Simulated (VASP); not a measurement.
# Hf6TaO16 (a cell with a defect) in VASP: notebook, part 3 of 3

VASP 6.6.1.

## 5. Single point, r2SCAN

The input, POSCAR:

```
Hf6TaO16
1.0
   -0.8929106200      5.2124939800      5.2775973300
    4.2687115500      0.0000000000      5.2725637200
    5.1616221700      5.2124939800     -0.0050336100
Hf Ta O
6 1 16
Direct
    0.4475376100      0.2586626700      0.0224525800
    0.9234112300      0.7753713000      0.5076214300
    0.0210635600      0.7751987100      0.9335925200
    0.0577377000      0.2375725700      0.4865106300
    0.5529953400      0.7312949200      0.9730941400
    0.9877334700      0.2223813400      0.0520793500
    0.4968253100      0.3026804100      0.4580587200
    0.0893240600      0.8719035000      0.6101374200
    0.6647280500      0.3291863100      0.0677927700
    0.1008417700      0.4125376500      0.1336783200
    0.6124359700      0.9439196700      0.6423422600
    0.3498534800      0.6437854800      0.9276431000
    0.8547353500      0.1714023400      0.3790230900
    0.3928842200      0.1390528400      0.3541476400
    0.8983302400      0.5807726800      0.8622245300
    0.3033390000      0.0143709100      0.0658228600
    0.8237795400      0.5165676800      0.5464978800
    0.0703888500      0.1128630300      0.7988279900
    0.5590035600      0.5826084100      0.2830046400
    0.1991217400      0.4869096700      0.4648179100
    0.6993114100      0.9637360400      0.9651228600
    0.4339479500      0.3486630500      0.7129528600
    0.9566457500      0.8768696900      0.1914539900
```

The input, INCAR.step1:

```
SYSTEM = Hf6TaO16
PREC = Accurate
ENCUT = 580
ISMEAR = -1
SIGMA = 0.01
LREAL = .False.
LASPH = .True.
NELM = 120
NELECT = 170.0
NBANDS = 100
GGA = PE
ALGO = Normal
EDIFF = 1E-5
LWAVE = .True.
LCHARG = .False.
GGA_COMPAT = .False.
```

The input, INCAR.step2:

```
SYSTEM = Hf6TaO16
PREC = Accurate
ENCUT = 580
EDIFF = 1E-6
ISMEAR = -1
SIGMA = 0.01
LREAL = .False.
LASPH = .True.
NELM = 120
ALGO = Normal
ISIF = 2
LWAVE = .False.
LCHARG = .False.
METAGGA = R2SCAN
LMIXTAU = .True.
NELECT = 170.0
NBANDS = 100
ISTART = 1
GGA_COMPAT = .False.
```

The input, KPOINTS:

```
Automatic mesh
0
Gamma
  1 1 1
  0.25 0.25 0.25
```

Potentials or basis: VASP PAW PBE potentials, release 64 (Hf_pv, Ta_pv, O).

On the command line:

```bash
cat potpaw_PBE.64/Hf_pv/POTCAR potpaw_PBE.64/Ta_pv/POTCAR potpaw_PBE.64/O/POTCAR > POTCAR
cp INCAR.step1 INCAR
mpirun -np 1 vasp_std > vasp.out
cp INCAR.step2 INCAR
mpirun -np 1 vasp_std > vasp.out
```

OUTCAR:

```text
SYSTEM = Hf6TaO16
   PREC = Accurate
   ENCUT = 580
   EDIFF = 1E-6
   ISMEAR = -1
   LREAL = .False.
   LASPH = .True.
   NELM = 120
   ISIF = 2
   METAGGA = R2SCAN
   NELECT = 170.0
   ISTART = 1

 ion  position               nearest neighbor table
   1  0.448  0.259  0.022-  21 2.06   9 2.07  22 2.11  14 2.12  12 2.20  10 2.22  16 2.23   5 3.43
                             4 3.45   3 3.46   6 3.47   5 3.49   7 3.51
   2  0.923  0.775  0.508-  23 2.05  11 2.07  17 2.08  20 2.09   8 2.12  13 2.29  15 2.31   4 3.35
                             5 3.39   6 3.42   7 3.48   3 3.49   4 3.65
   3  0.021  0.775  0.934-   8 2.07  21 2.09  23 2.09  10 2.17  12 2.17  18 2.20  15 2.24   6 3.39
                             4 3.41   1 3.46   2 3.49   5 3.53   6 3.56
[... 445 lines left out ...]
  in kB       56.2210236     59.2648437     34.2024281     -5.4600850      0.1640727    -13.8088346
  external PRESSURE =      49.8960985 kB  Pullay stress =       0.0000000 kB

 VOLUME and BASIS-vectors are now :
 -----------------------------------------------------------------------------
  energy-cutoff  :      580.00
  volume of cell :      283.94
      direct lattice vectors                 reciprocal lattice vectors
    -0.892910620  5.212493980  5.277597330    -0.096792351  0.095923372  0.078363895
     4.268711550  0.000000000  5.272563720     0.096977163 -0.095923372  0.111147536
     5.161622170  5.212493980 -0.005033610     0.096792351  0.095923372 -0.078363895

 POSITION                                       TOTAL-FORCE (eV/Angst)
 -----------------------------------------------------------------------------------
      0.82044      2.44982      3.72563        -0.076580      0.072182      0.187125
      5.10546      7.45925      8.95903        -0.135457     -0.025299     -0.092389
      8.10914      4.97614      4.19375        -0.007962     -0.035375      0.206703
      3.47376      2.83689      1.55488         0.181440      0.080017      0.039457
      7.65066      7.95473      6.76939        -0.002832      0.162147      0.067358
      0.33614      5.42002      6.38512        -0.039099     -0.055803     -0.139836
[... 15 lines left out ...]
      4.78086      5.97821      4.12496         0.102741      0.279091     -0.202772
      3.87712      5.98446      9.67118         0.052836      0.140717      0.056909
 -----------------------------------------------------------------------------------
    total drift:                                0.001144     -0.000503     -0.001192

  FREE ENERGIE OF THE ION-ELECTRON SYSTEM (eV)
  ---------------------------------------------------
  free  energy   TOTEN  =      -485.5396965328 eV

  energy  without entropy=     -485.5396965328  energy(sigma->0) =     -485.53969653
```

OSZICAR.step1:

```text
N       E                     dE             d eps       ncg     rms          rms(c)
DAV:   1     0.134861905192E+04    0.13486E+04   -0.10277E+05   400   0.184E+03
DAV:   2    -0.154729762747E+03   -0.15033E+04   -0.14618E+04   488   0.465E+02
DAV:   3    -0.257237514186E+03   -0.10251E+03   -0.10197E+03   448   0.114E+02
DAV:   4    -0.259491418743E+03   -0.22539E+01   -0.22477E+01   488   0.174E+01
DAV:   5    -0.259540704748E+03   -0.49286E-01   -0.49236E-01   464   0.241E+00    0.138E+02
DAV:   6    -0.214608769761E+03    0.44932E+02   -0.26932E+02   440   0.494E+01    0.115E+02
DAV:   7    -0.214120990790E+03    0.48778E+00   -0.16639E+01   480   0.148E+01    0.707E+01
DAV:   8    -0.214152602316E+03   -0.31612E-01   -0.22839E+00   504   0.635E+00    0.181E+01
DAV:   9    -0.213993874914E+03    0.15873E+00   -0.70418E-01   472   0.336E+00    0.342E+00
DAV:  10    -0.213993615143E+03    0.25977E-03   -0.62089E-02   480   0.923E-01    0.116E+00
DAV:  11    -0.213993567844E+03    0.47299E-04   -0.12767E-02   464   0.457E-01    0.242E-01
DAV:  12    -0.213993991482E+03   -0.42364E-03   -0.16307E-03   536   0.181E-01    0.965E-02
DAV:  13    -0.213994155299E+03   -0.16382E-03   -0.25189E-04   464   0.670E-02    0.477E-02
DAV:  14    -0.213994226112E+03   -0.70813E-04   -0.83909E-05   416   0.333E-02    0.232E-02
DAV:  15    -0.213994231710E+03   -0.55980E-05   -0.93847E-06   304   0.148E-02
   1 F= -.21399423E+03 E0= -.21399423E+03  d E =-.101307E-14
```

It took 18 min on 1 thread of Intel Xeon 8259CL, shared host; peak memory 0.53 GiB.

Results:

* Free energy: -485.5397 eV
* Largest force: 0.459 eV/Å

Forces in eV/Å, atoms in the order of the input:
```
Hf  -0.077  0.072  0.187
Hf  -0.135 -0.025 -0.092
Hf  -0.008 -0.035  0.207
Hf   0.181  0.080  0.039
Hf  -0.003  0.162  0.067
Hf  -0.039 -0.056 -0.140
Ta   0.058  0.138  0.119
O    0.249 -0.114 -0.168
O   -0.134 -0.127  0.056
O   -0.175 -0.006  0.023
O   -0.162  0.193 -0.055
O    0.200  0.158 -0.132
O   -0.203  0.038  0.115
O    0.117 -0.357  0.058
O    0.171  0.004 -0.082
O   -0.016 -0.059  0.091
O   -0.208  0.316  0.260
O    0.138 -0.182 -0.106
O   -0.126 -0.389 -0.091
O    0.003 -0.167 -0.145
O    0.016 -0.064 -0.066
O    0.103  0.279 -0.203
O    0.053  0.141  0.057
```

Levels at points of the mesh, in eV from the Fermi level:
| k point | band 83 | band 84 | band 85 | band 86 | band 87 | band 88 |
| --- | --- | --- | --- | --- | --- | --- |
| (0.25, 0.25, 0.25) | -0.51 | -0.39 | -0.28 | 3.94 | 4.43 | 4.84 |

Caveat: the k points lie up to 1.11 Å⁻¹ apart; the cell carries a net charge on a neutralising background, which shifts energy and pressure; the cell is charged against a uniform background, so pressure and absolute levels hang on convention; the PAW data sets were made with another functional, which shifts forces and pressure a little; spin-orbit coupling is left out, which moves the levels of the heavy elements.

## 6. Single point, r2SCAN

The input, POSCAR:

```
Hf6TaO16
1.0
   -0.8929106200      5.2124939800      5.2775973300
    4.2687115500      0.0000000000      5.2725637200
    5.1616221700      5.2124939800     -0.0050336100
Hf Ta O
6 1 16
Direct
    0.4555202800      0.2447844500      0.0462286600
    0.9360604400      0.7834692100      0.5127142100
    0.0219027000      0.7852113500      0.9366953700
    0.0936042400      0.2334331600      0.4895358400
    0.5544411600      0.7466970700      0.9461428900
    0.9811454900      0.2359401600      0.0646445100
    0.5657152200      0.5209570500      0.5322633500
    0.1084423100      0.8647256700      0.6082007700
    0.6596980000      0.3573965400      0.0560609600
    0.1146218700      0.4289771100      0.1336871100
    0.6323052800      0.9099597700      0.6474971200
    0.3751936500      0.6478037000      0.8594397900
    0.8416959100      0.2333046500      0.3990760500
    0.3912742400      0.0810124300      0.3512757900
    0.9077317500      0.5847322600      0.8701389500
    0.2921220300      0.0187021800      0.0537002500
    0.7984097900      0.5258956800      0.5633633500
    0.0540907500      0.1226460200      0.8093688000
    0.5289762200      0.6421899700      0.2718328600
    0.1716472600      0.4888017400      0.4684314200
    0.7050601800      0.9660584700      0.9630940600
    0.4348104900      0.3213137000      0.7303450500
    0.9450603800      0.8977332200      0.2018305600
```

The input, INCAR.step1:

```
SYSTEM = Hf6TaO16
PREC     = Accurate       ! precision mode
ENCUT    = 580            ! plane-wave cutoff, eV
ISMEAR   = -1             ! smearing method
SIGMA    = 0.01           ! smearing width, eV
LREAL    = .False.        ! projectors in reciprocal space
LASPH    = .True.         ! aspherical terms in the spheres
NELM     = 120            ! most SCF steps
NBANDS   = 100            ! bands
NELECT   = 170.0        
GGA      = PE             ! functional
ALGO     = Normal         ! electronic algorithm
EDIFF    = 1E-5           ! SCF threshold, eV
LWAVE    = .True.         ! write WAVECAR
LCHARG   = .False.        ! write CHGCAR
GGA_COMPAT= .False.
```

The input, INCAR.step2:

```
SYSTEM = Hf6TaO16
PREC     = Accurate       ! precision mode
ENCUT    = 580            ! plane-wave cutoff, eV
EDIFF    = 1E-6           ! SCF threshold, eV
ISMEAR   = -1             ! smearing method
SIGMA    = 0.01           ! smearing width, eV
LREAL    = .False.        ! projectors in reciprocal space
LASPH    = .True.         ! aspherical terms in the spheres
NELM     = 120            ! most SCF steps
ALGO     = Normal         ! electronic algorithm
ISIF     = 2              ! what is computed and relaxed
LWAVE    = .False.        ! write WAVECAR
LCHARG   = .True.         ! write CHGCAR
METAGGA  = R2SCAN         ! meta-GGA
LMIXTAU  = .True.       
LELF     = .True.         ! ELF
LVHAR    = .True.       
NBANDS   = 100            ! bands
NELECT   = 170.0        
ISTART   = 1            
GGA_COMPAT= .False.
```

KPOINTS is that of step 5.

Potentials or basis: VASP PAW PBE potentials, release 64 (Hf_pv, Ta_pv, O).

On the command line:

```bash
cat potpaw_PBE.64/Hf_pv/POTCAR potpaw_PBE.64/Ta_pv/POTCAR potpaw_PBE.64/O/POTCAR > POTCAR
cp INCAR.step1 INCAR
mpirun -np 1 vasp_std > vasp.out
cp INCAR.step2 INCAR
mpirun -np 1 vasp_std > vasp.out
```

OUTCAR:

```text
SYSTEM = Hf6TaO16
   PREC = Accurate
   ENCUT = 580
   EDIFF = 1E-6
   ISMEAR = -1
   LREAL = .False.
   LASPH = .True.
   NELM = 120
   ISIF = 2
   METAGGA = R2SCAN
   NELECT = 170.0
   ISTART = 1

 ion  position               nearest neighbor table
   1  0.456  0.245  0.046-  14 1.97   9 2.04  21 2.04  10 2.19  22 2.19  16 2.34  12 2.35   4 3.26
                             7 3.33   5 3.45   6 3.52   5 3.52   3 3.59
   2  0.936  0.783  0.513-  11 1.98  20 1.99  23 2.04   8 2.05  17 2.25  15 2.33  13 2.59   5 3.29
                             6 3.39   4 3.40   3 3.43   4 3.68
   3  0.022  0.785  0.937-  21 2.06   8 2.10  10 2.13  18 2.15  23 2.16  15 2.20  12 2.25   4 3.40
                             6 3.43   2 3.43   6 3.55   1 3.59   5 3.59
   4  0.094  0.233  0.490-  14 1.98  20 2.00  18 2.06  17 2.22   8 2.22  13 2.24  10 2.32   1 3.26
                             3 3.40   2 3.40   7 3.42   6 3.54   2 3.68
   5  0.554  0.747  0.946-  11 1.94  16 2.11  19 2.12  12 2.14   9 2.22  15 2.25  21 2.32   2 3.29
                             1 3.45   6 3.47   1 3.52   3 3.59
   6  0.981  0.236  0.065-  16 2.07  15 2.09  18 2.11   9 2.16  23 2.16  13 2.23  10 2.28   2 3.39
                             3 3.43   5 3.47   1 3.52   4 3.54   3 3.55
   7  0.566  0.521  0.532-  19 1.80  22 1.80  17 1.86  13 2.29  12 2.53   1 3.33   4 3.42
   8  0.108  0.865  0.608-   2 2.05   3 2.10   4 2.22
   9  0.660  0.357  0.056-   1 2.04   6 2.16   5 2.22
  10  0.115  0.429  0.134-   3 2.13   1 2.19   6 2.28   4 2.32
  11  0.632  0.910  0.647-   5 1.94   2 1.98
  12  0.375  0.648  0.859-   5 2.14   3 2.25   1 2.35   7 2.53
  13  0.842  0.233  0.399-   6 2.23   4 2.24   7 2.29   2 2.59
  14  0.391  0.081  0.351-   1 1.97   4 1.98
  15  0.908  0.585  0.870-   6 2.09   3 2.20   5 2.25   2 2.33
  16  0.292  0.019  0.054-   6 2.07   5 2.11   1 2.34
  17  0.798  0.526  0.563-   7 1.86   4 2.22   2 2.25
  18  0.054  0.123  0.809-   4 2.06   6 2.11   3 2.15
  19  0.529  0.642  0.272-   7 1.80   5 2.12
  20  0.172  0.489  0.468-   2 1.99   4 2.00
  21  0.705  0.966  0.963-   1 2.04   3 2.06   5 2.32
  22  0.435  0.321  0.730-   7 1.80   1 2.19
  23  0.945  0.898  0.202-   2 2.04   6 2.16   3 2.16

  LATTYP: Found a base centered monoclinic cell.
 ALAT       =    10.3232492488
 B/A-ratio  =     1.0098552993
 C/A-ratio  =     0.6571515129
 COS(beta)  =    -0.6284796796

  Lattice vectors:
[... 187 lines left out ...]

 number of electron     170.0000000 magnetization

 Free energy of the ion-electron system (eV)
  ---------------------------------------------------
  ext. energy  EPLUGINS =         0.00000000
  ---------------------------------------------------
  free energy    TOTEN  =      -482.03749202 eV

  energy without entropy =     -482.03749202  energy(sigma->0) =     -482.03749202

 E-fermi :   2.2426     XC(G=0): -11.6783

 val. band max:        1.9946413938   @ k =   0.2500   0.2500   0.2500
 cond. band min:       5.7789419528   @ k =  -0.0000  -0.2500  -0.0000
 fundamental gap:      3.7843005590
 Fermi energy:         2.2425525736

 k-point     1 :       0.2500    0.2500    0.2500
  band No.  band energies     occupation
      1     -33.9891      2.00000
      2     -33.9443      2.00000
      3     -33.8247      2.00000
      4     -29.0087      2.00000
      5     -28.9387      2.00000
      6     -28.9031      2.00000
[... 89 lines left out ...]
     96       8.0510      0.00000
     97       8.1768      0.00000

 k-point     2 :      -0.0000   -0.2500   -0.0000
  band No.  band energies     occupation
      1     -33.9891      2.00000
      2     -33.9443      2.00000
      3     -33.8247      2.00000
      4     -29.0089      2.00000
      5     -28.9347      2.00000
      6     -28.9045      2.00000
[... 89 lines left out ...]
     96       8.0408      0.00000
     97       8.1635      0.00000
 [bands above 97 left out]

------------------------ aborting loop because EDIFF is reached ----------------------------------------

  FORCE on cell =-STRESS in cart. coord.  units (eV):
  Direction    XX          YY          ZZ          XY          YZ          ZX
  --------------------------------------------------------------------------------------
  -------------------------------------------------------------------------------------
  Total        1.9556803     20.9325926     20.0664723      3.4401840     -1.7709605     -2.1007727
  in kB       11.0352473    118.1155948    113.2283686     19.4118040     -9.9929359    -11.8539554
  external PRESSURE =      80.7930702 kB  Pullay stress =       0.0000000 kB

 VOLUME and BASIS-vectors are now :
 -----------------------------------------------------------------------------
  energy-cutoff  :      580.00
  volume of cell :      283.94
      direct lattice vectors                 reciprocal lattice vectors
    -0.892910620  5.212493980  5.277597330    -0.096792351  0.095923372  0.078363895
     4.268711550  0.000000000  5.272563720     0.096977163 -0.095923372  0.111147536
     5.161622170  5.212493980 -0.005033610     0.096792351  0.095923372 -0.078363895

 POSITION                                       TOTAL-FORCE (eV/Angst)
 -----------------------------------------------------------------------------------
      0.87679      2.61536      3.69446         0.051079      0.041384     -0.080477
      5.15502      7.55173      9.06846        -0.109632      0.042304     -0.192124
      8.16715      4.99669      4.25096        -0.034347     -0.104669      0.190874
      3.43968      3.03961      1.72233         0.147490      0.182462      0.216925
      7.57600      7.82179      6.85836        -0.015485     -0.041308      0.015912
      0.46476      5.45117      6.42177        -0.104676     -0.140157     -0.035856
[... 15 lines left out ...]
      4.75311      6.07337      3.98523         0.149953      0.252954      0.174853
      4.03008      5.97816      9.71999         0.021829      0.158950      0.071252
 -----------------------------------------------------------------------------------
    total drift:                               -0.000414      0.000554      0.002127

  FREE ENERGIE OF THE ION-ELECTRON SYSTEM (eV)
  ---------------------------------------------------
  free  energy   TOTEN  =      -482.0374920223 eV

  energy  without entropy=     -482.0374920223  energy(sigma->0) =     -482.03749202
```

OSZICAR.step1:

```text
N       E                     dE             d eps       ncg     rms          rms(c)
DAV:   1     0.134552975470E+04    0.13455E+04   -0.10264E+05   400   0.184E+03
DAV:   2    -0.154321979240E+03   -0.14999E+04   -0.14597E+04   496   0.463E+02
DAV:   3    -0.254976873741E+03   -0.10065E+03   -0.10013E+03   448   0.112E+02
DAV:   4    -0.257192542272E+03   -0.22157E+01   -0.22102E+01   496   0.172E+01
DAV:   5    -0.257232084305E+03   -0.39542E-01   -0.39489E-01   472   0.220E+00    0.142E+02
DAV:   6    -0.211347138516E+03    0.45885E+02   -0.27616E+02   444   0.506E+01    0.117E+02
DAV:   7    -0.210875538819E+03    0.47160E+00   -0.19669E+01   464   0.160E+01    0.706E+01
DAV:   8    -0.210904892549E+03   -0.29354E-01   -0.36652E+00   520   0.782E+00    0.176E+01
DAV:   9    -0.210618682334E+03    0.28621E+00   -0.13956E+00   512   0.450E+00    0.238E+00
DAV:  10    -0.210618305130E+03    0.37720E-03   -0.11113E-01   464   0.121E+00    0.135E+00
DAV:  11    -0.210617802468E+03    0.50266E-03   -0.21902E-02   464   0.560E-01    0.404E-01
DAV:  12    -0.210618281227E+03   -0.47876E-03   -0.29009E-03   512   0.244E-01    0.201E-01
DAV:  13    -0.210618528561E+03   -0.24733E-03   -0.52981E-04   496   0.961E-02    0.710E-02
DAV:  14    -0.210618578817E+03   -0.50256E-04   -0.10343E-04   448   0.369E-02    0.297E-02
DAV:  15    -0.210618585472E+03   -0.66557E-05   -0.25740E-05   336   0.222E-02
   1 F= -.21061859E+03 E0= -.21061859E+03  d E =-.443772E-14
```

Run time: 23 min. Hardware: 1 thread of Intel Xeon 8259CL, shared host; peak memory 0.53 GiB.

Results:

| Property | Result |
| --- | --- |
| Free energy | -482.0375 eV |
| Largest force | 0.477 eV/Å |

Forces in eV/Å, atoms in the order of the input:
```
Hf   0.051  0.041 -0.080
Hf  -0.110  0.042 -0.192
Hf  -0.034 -0.105  0.191
Hf   0.147  0.182  0.217
Hf  -0.015 -0.041  0.016
Hf  -0.105 -0.140 -0.036
Ta  -0.186 -0.154  0.031
O    0.215 -0.142 -0.175
O   -0.167 -0.140  0.066
O   -0.155  0.024  0.015
O   -0.067  0.467 -0.068
O    0.210  0.211 -0.070
O   -0.152  0.182  0.124
O    0.031 -0.385  0.057
O    0.155  0.046 -0.057
O   -0.023 -0.042  0.062
O   -0.123  0.103  0.037
O   -0.050 -0.127 -0.145
O    0.027 -0.062  0.063
O    0.097 -0.347 -0.259
O    0.081 -0.027 -0.043
O    0.150  0.253  0.175
O    0.022  0.159  0.071
```

Levels at points of the mesh, in eV from the Fermi level:
```tsv
k point	band 81	band 82	band 83	band 84	band 85	band 86	band 87	band 88	band 89	band 90
(0.25, 0.25, 0.25)	-0.81	-0.61	-0.54	-0.33	-0.25	3.57	3.65	4.22	4.68	4.91
```

Caveat: the k points lie up to 1.11 Å⁻¹ apart; the cell carries a net charge on a neutralising background, which shifts energy and pressure; the cell is charged against a uniform background, so pressure and absolute levels hang on convention; the PAW data sets were made with another functional, which shifts forces and pressure a little; spin-orbit coupling is left out, which moves the levels of the heavy elements.
